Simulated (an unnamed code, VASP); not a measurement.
# TiRu: VASP beside the unnamed code, part 2 of 2

Wanted: the spread between two codes on one cell, functional and k mesh. The cell is taken from a series of runs on this material, whose earlier steps may have relaxed, scaled, displaced or heated it; both programs get it as it stands.

VASP 6.6.1 and the unnamed code.

So far: The structure; VASP: relaxation of cell and atoms, PBEsol.

## 3. The unnamed code: relaxation of cell and atoms, PBEsol

Level of this step: the unnamed code beside VASP: Kohn-Sham DFT, plane waves, PBEsol (unnamed code).

The unnamed code runs on its PAW soft_1 files.

The same cell, functional, mesh and smearing now go to the unnamed code, which takes its cutoff from its data sets.

File input.yaml:

```yaml
crystal:
  lattice:
    - [3.0459980324, 0.0, 0.0]
    - [0.0, 3.0459980324, 0.0]
    - [0.0, 0.0, 3.0459980324]
  atoms:
    - { symbol: Ti, position: [0.5, 0.5, 0.5] }
    - { symbol: Ru, position: [0.0, 0.0, 0.0] }
kpoints:
  mp_grid: { grid: [16, 16, 16] }
hamiltonian:
  xc: pbesol
  pseudopotentials: { kind: paw, paw: { folder: soft_1 }, xc_functional: pbe }
scf:
  occupations: { method: methfessel_paxton, width: 0.2 }
output:
  forces: true
  stress: true
  eigenvalues: true
relax:
  adjacent_minimum: "off"
  f_tol: 0.001
  max_steps: 60
  cell: { stress_tol: 0.01 }
```

Command:

```
$ dft run input.yaml --threads 4 --pin off --max-ram 10240MiB --backend cpu --events-out ev --progress --plain --runs-dir out
```

Numbers of over 12 decimals in the logs are rounded to 6 here.

The program printed:

```text
Engine: dft, x86_64-unknown-linux-gnu
Pseudopotentials: kind: paw
Pseudopotential: Ti, paw, valence charge 12, recommended cutoff 420 eV (normal), soft_1/Ti.paw
Pseudopotential: Ru, paw, valence charge 16, recommended cutoff 420 eV (normal), soft_1/Ru.paw
Functional definition: PBEsol
  exchange = pbesol_x
  correlation = pbesol_c
Crystal: 2 atoms, lattice volume = 28.261 Å³
Basis set: ecut = 420 eV, 515 PW (Γ), exchange–correlation on 48×48×48 points (8 copies of the dense FFT grid, shifted against one another)
Bands: 18, of which v1, the nominal top of the filled ones, is band 14 counted from 1 (13 counted from 0)
Symmetry: 48 space group operations
Space group: Pm-3m (ITA 221), of the structure as read, at distance tolerance 3.0e-5 Å
k-points: 165 of 4096
Non-local potential: Ti, projectors of the file, l = 0: 3, l = 1: 2, l = 2: 3, l = 3: 1
Non-local potential: Ru, projectors of the file, l = 0: 3, l = 1: 2, l = 2: 2, l = 3: 1
PAW form: soft (Blöchl's): semilocal exchange-correlation on the pseudo side does not see the compensation charge
PAW frozen core: Ti, regenerated for the run's functional, and the local potential with it (the file was generated under x = pbe(κ = 0.804, μ = 0.219515), c = pbe(β = 0.066725))
PAW frozen core: Ru, regenerated for the run's functional, and the local potential with it (the file was generated under x = pbe(κ = 0.804, μ = 0.219515), c = pbe(β = 0.066725))
PAW one-centre angular grid: Ti, 590 points (default); XC on 64 Gauss nodes
PAW one-centre angular grid: Ru, 590 points (default); XC on 64 Gauss nodes
Initial density: superposition of atomic densities (chi_scale 0.1, normalization cell, long waves kept (reshape's long-wave potential 0.00 eV rms))
Initial wavefunctions: pseudopotential atomic-orbital guess
Functional: x = pbesol(κ = 0.804, μ = 0.123457), c = pbesol(β = 0.046)
SCF iter   1: F=—  HF=-8296.465888 eV  |F-HF|=—  |Δ(HF+E_count)|=         —  Δρ=3.10e-1  dr2=4.52e1  ethr=3.10e-3  ⟨swp⟩=4.4  Hψ=11291  notcnv=0
preconditioner: auto → none  [metal: Δε(μ)=0.013 eV  Ē_g=4.423 eV  σ=0.200 eV  W_gap=0.05  n_scr=6 (ndim 8)  ℏωp=24.2 eV  f_vac=0.000  D(μ)=1.22/eV (n_scr^D=6)  sad-step TF]
SCF iter   2: F=—  HF=-8294.141065 eV  |F-HF|=—  |Δ(HF+E_count)|=    2.32e0  S|Δr|=    0.00e0  Δρ=2.36e-1  dr2=2.67e1  ethr=3.10e-3  ⟨swp⟩=2.1  Hψ=6961  notcnv=0
SCF iter   3: F=—  HF=-8292.092627 eV  |F-HF|=—  |Δ(HF+E_count)|=    2.05e0  S|Δr|=    0.00e0  Δρ=4.74e-2  dr2=1.02e0  ethr=3.10e-3  ⟨swp⟩=3.6  Hψ=6770  notcnv=0
SCF iter   4: F=—  HF=-8291.962571 eV  |F-HF|=—  |Δ(HF+E_count)|=   1.30e-1  S|Δr|=    0.00e0  Δρ=1.13e-2  dr2=2.65e-2  ethr=3.10e-3  ⟨swp⟩=2.3  Hψ=5289  notcnv=0
SCF iter   5: F=—  HF=-8291.959913 eV  |F-HF|=—  |Δ(HF+E_count)|=   2.66e-3  S|Δr|=    0.00e0  Δρ=5.98e-3  dr2=1.04e-2  ethr=9.48e-5  ⟨swp⟩=2.0  Hψ=5759  notcnv=0
SCF iter   6: F=—  HF=-8291.958264 eV  |F-HF|=—  |Δ(HF+E_count)|=   1.65e-3  S|Δr|=    0.00e0  Δρ=6.29e-4  dr2=1.52e-4  ethr=3.70e-5  ⟨swp⟩=2.1  Hψ=3793  notcnv=0
SCF iter   7: F=—  HF=-8291.958249 eV  |F-HF|=—  |Δ(HF+E_count)|=   1.55e-5  S|Δr|=    0.00e0  Δρ=8.76e-5  dr2=3.08e-6  ethr=5.41e-7  ⟨swp⟩=1.9  Hψ=3209  notcnv=0
SCF iter   8: F=—  HF=-8291.958264 eV  |F-HF|=—  |Δ(HF+E_count)|=   1.48e-5  S|Δr|=    0.00e0  Δρ=1.13e-5  dr2=2.45e-8  ethr=3.57e-10  ⟨swp⟩=3.6  Hψ=11921  notcnv=0
SCF iter   9: F=-8291.958264 eV  HF=-8291.958264 eV  |F-HF|=3.46e-11  |Δ(HF+E_count)|=   6.59e-9  S|Δr|=    0.00e0  Δρ=5.98e-7  dr2=5.47e-11  ethr=8.75e-11  ⟨swp⟩=2.0  Hψ=9271  notcnv=0
the search or the solves at the SCF's close seem to have found levels that the self-consistency loop had missed (the run counts 2). By its estimate they hold under 1e-12 electrons; where the run keeps them, the occupations were computed again with them
SCF 1 converged in 9 iterations: F = -8291.958264 eV  dr2 = 5.47e-11
  greatest PAW one-centre occupation: 1.000 electrons in one spin orbital (limit 2), on the Ru atom at site 1 (counted from 0), in its partial waves of l = 0
relax step   1: F+E_penalty+E_count = -8291.95826385 eV  Δ(F+E_penalty+E_count) = +0.000e0 eV  max|allowed force component| = 6.837e-30 eV/Å  Δτ_max = 0.0000 Å  P = -0.012 GPa  Ω = 28.261 Å³  (9 SCF iters, dr2 threshold 1.00e-7 eV, accepted)
[...]
relax step   2: F+E_penalty+E_count = -8291.95826601 eV  Δ(F+E_penalty+E_count) = -2.163e-6 eV  max|allowed force component| = 6.311e-30 eV/Å  Δτ_max = 0.0000 Å  P = +0.009 GPa  Ω = 28.259 Å³  energy of the carried Pulay correction = +2.141e-6 eV  (4 SCF iters, dr2 threshold 3.36e-10 eV, accepted)
[...]
relax step   3: F+E_penalty+E_count = -8291.95826126 eV  Δ(F+E_penalty+E_count) = +4.750e-6 eV  max|allowed force component| = 1.972e-30 eV/Å  Δτ_max = 0.0000 Å  P = +0.009 GPa  Ω = 28.259 Å³  stress off target by 8.83e-3 GPa  SCF on the basis re-selected at this cell (its energy is not comparable with the rows above)  (4 SCF iters)
basis re-selected at this cell: Δ(F+E_penalty+E_count) = +4.750e-6 eV, ΔP = +0.000 GPa vs the last step (what re-selecting the basis moved, of the pressure what is left beyond the Pulay correction that the steps carried, after the strain that the cell walked since its last selection, with what the two solves' SCF thresholds leave and, on support functions, any second-order correction that the steps lacked; it is no m [...]
SCF converged after 4 iterations
Stability not checked: this state was not tested for a lower state beside it, because cold or Methfessel-Paxton smearing, or corrected tetrahedra, fill the levels in a way that the test cannot read (fill_not_monotonic; see scf.lower_state_search)
Free energy (F): -8291.958261 eV
Harris-Foulkes:  -8291.958261 eV  (|F-HF|=1.82e-12)
Internal energy: -8291.957361 eV  (E = F + TS)
E sigma→0 (E₀):  -8291.958036 eV
Entropy (-TS):   -0.000901 eV (-0.450 meV/atom)
Fermi energy:    19.489185 eV
--- Per-component energies (eV) ---
  E_band       = -203.619871
  E_kinetic    = 742.799862
  E_local      = -2114.954606  (includes V_loc(G=0)·N_el)
  E_nonlocal   = 476.745870
  E_hartree    = 756.949496
  E_xc         = -285.817180
  E_vxc        = -361.469724  (∫ρ·V_xc dr)
  E_paw        = -4457.482817  (= ΣΔE_a)
  E_vpaw       = -460.640879  (= ΣTr[D̂ρ^β])
  E_aug_tail   = 0.000573  (compensation charges beyond the density's cutoff)
  E_ewald      = -3410.591239
  E_core_change = 0.392681  (= ΣΔE_core)
  E_smearing   = -0.000901  (= −TS)
  E_closure    = -0.000000  (closes the sum)
  Σ components = -8291.958261   (vs F -8291.958261, Δ=0.00e0)
--- Forces (eV/Å), atoms counted from 1 ---
  atom   1  Ti     0.00000000    -0.00000000    -0.00000000
  atom   2  Ru     0.00000000    -0.00000000     0.00000000
  max |Σ_I F_I| component: 5.26e-30 eV/Å
--- Stress (GPa, compression-positive) ---
        0.008831      -0.000000       0.000000
       -0.000000       0.008831       0.000000
        0.000000       0.000000       0.008831
  P = ⅓ Tr σ = 0.0088 GPa (0.088 kbar)
--- Band table (eV; the first three rows and the last of 165) ---
  k-point 0: bands = [... 10 lower, 14.3740, 17.9562, 17.9562, 17.9562, 21.0375, 21.0375, 22.8421, 22.8421]
  k-point 1: bands = [... 10 lower, 14.4367, 17.9428, 17.9428, 17.9837, 20.9597, 21.0655, 22.6868, 22.6868]
  k-point 2: bands = [... 10 lower, 14.6183, 17.9061, 17.9061, 18.0647, 20.7347, 21.1455, 22.2906, 22.2906]
  k-point 164: bands = [... 10 lower, 15.9616, 18.0058, 18.0058, 18.0058, 20.0768, 20.0768, 22.4862, 22.4862]
--- Relaxed structure (2 steps of the walk, 2 accepted, 1 SCFs on fresh bases) ---
  F+E_penalty+E_count = -8291.95826126 eV   max|allowed force component| = 1.972e-30 eV/Å   (the final SCF, on the basis selected at the relaxed cell)
  cell:  # Å, volume = 28.2586 Å³
    - [3.045910, 0, 0.0]
    - [0, 3.045910, 0.0]
    - [0.0, 0.0, 3.045910]
  atoms:
    - { symbol: Ti, position: [0.5, 0.5, 0.5] }
    - { symbol: Ru, position: [0, 0, 0] }
```

It took 1.8 s on 4 threads of AMD EPYC 9R45 (Zen 5), shared host; peak memory 0.48 GiB.

In the SCF lines HF is the Harris–Foulkes energy and dr2 the Hartree energy of the density residual, in eV; the loop may stop once dr2 is under the threshold and the program's other checks hold. Hψ counts applications of the Hamiltonian.

## 4. Differences

Known differences besides the potentials themselves: the data sets hold 28 valence electrons in the unnamed code (on its PAW soft_1 files) and 26 in VASP; the cutoff is 420 eV in the unnamed code and 500 eV in VASP; the unnamed code makes its cores anew for this functional, VASP keeps those of its PBE data sets; the unnamed code adds a Pulay correction to the stress that steers its cell, VASP none. Total energies have different zeros and are not compared.

Compared:

| quantity | unnamed code | VASP | difference |
| --- | --- | --- | --- |
| volume (Å³) | 28.26 | 28.24 | +0.07 % |
| edge a after relaxation, in the typed setting (Å) | 3.046 | 3.045 | +0.03 % |

## 5. Summary of results

* difference in volume (relaxation of cell and atoms, PBEsol): 0.075 %

**Reading.** The difference in volume is 0.075 % (relaxation of cell and atoms, PBEsol), within the 1.2 % picked in this series as the mark of a large difference, as far as the stopping tolerances let one tell. The data sets hold unlike numbers of valence electrons (28 in the unnamed code and 26 in VASP), so part of the differences may come from the potentials. Such differences can come from data sets, numerical settings and the points named under the comparisons, not from the functional's error against experiment.

[Lines on the potential files, build, host, timing and source positions are cut from VASP's logs without a mark.]

[Logs are printed without paths, hosts, clocks, repeated set-up lines and the standing remarks that a program may print on its own settings, such as how far it seeks lower states.]

[Hosts, paths, dates, database ids (printed as entryN), source tags and the programs' standing remarks are cut or masked in the printed files.]

[VASP runs that did not converge can be left out without a line of their own.]
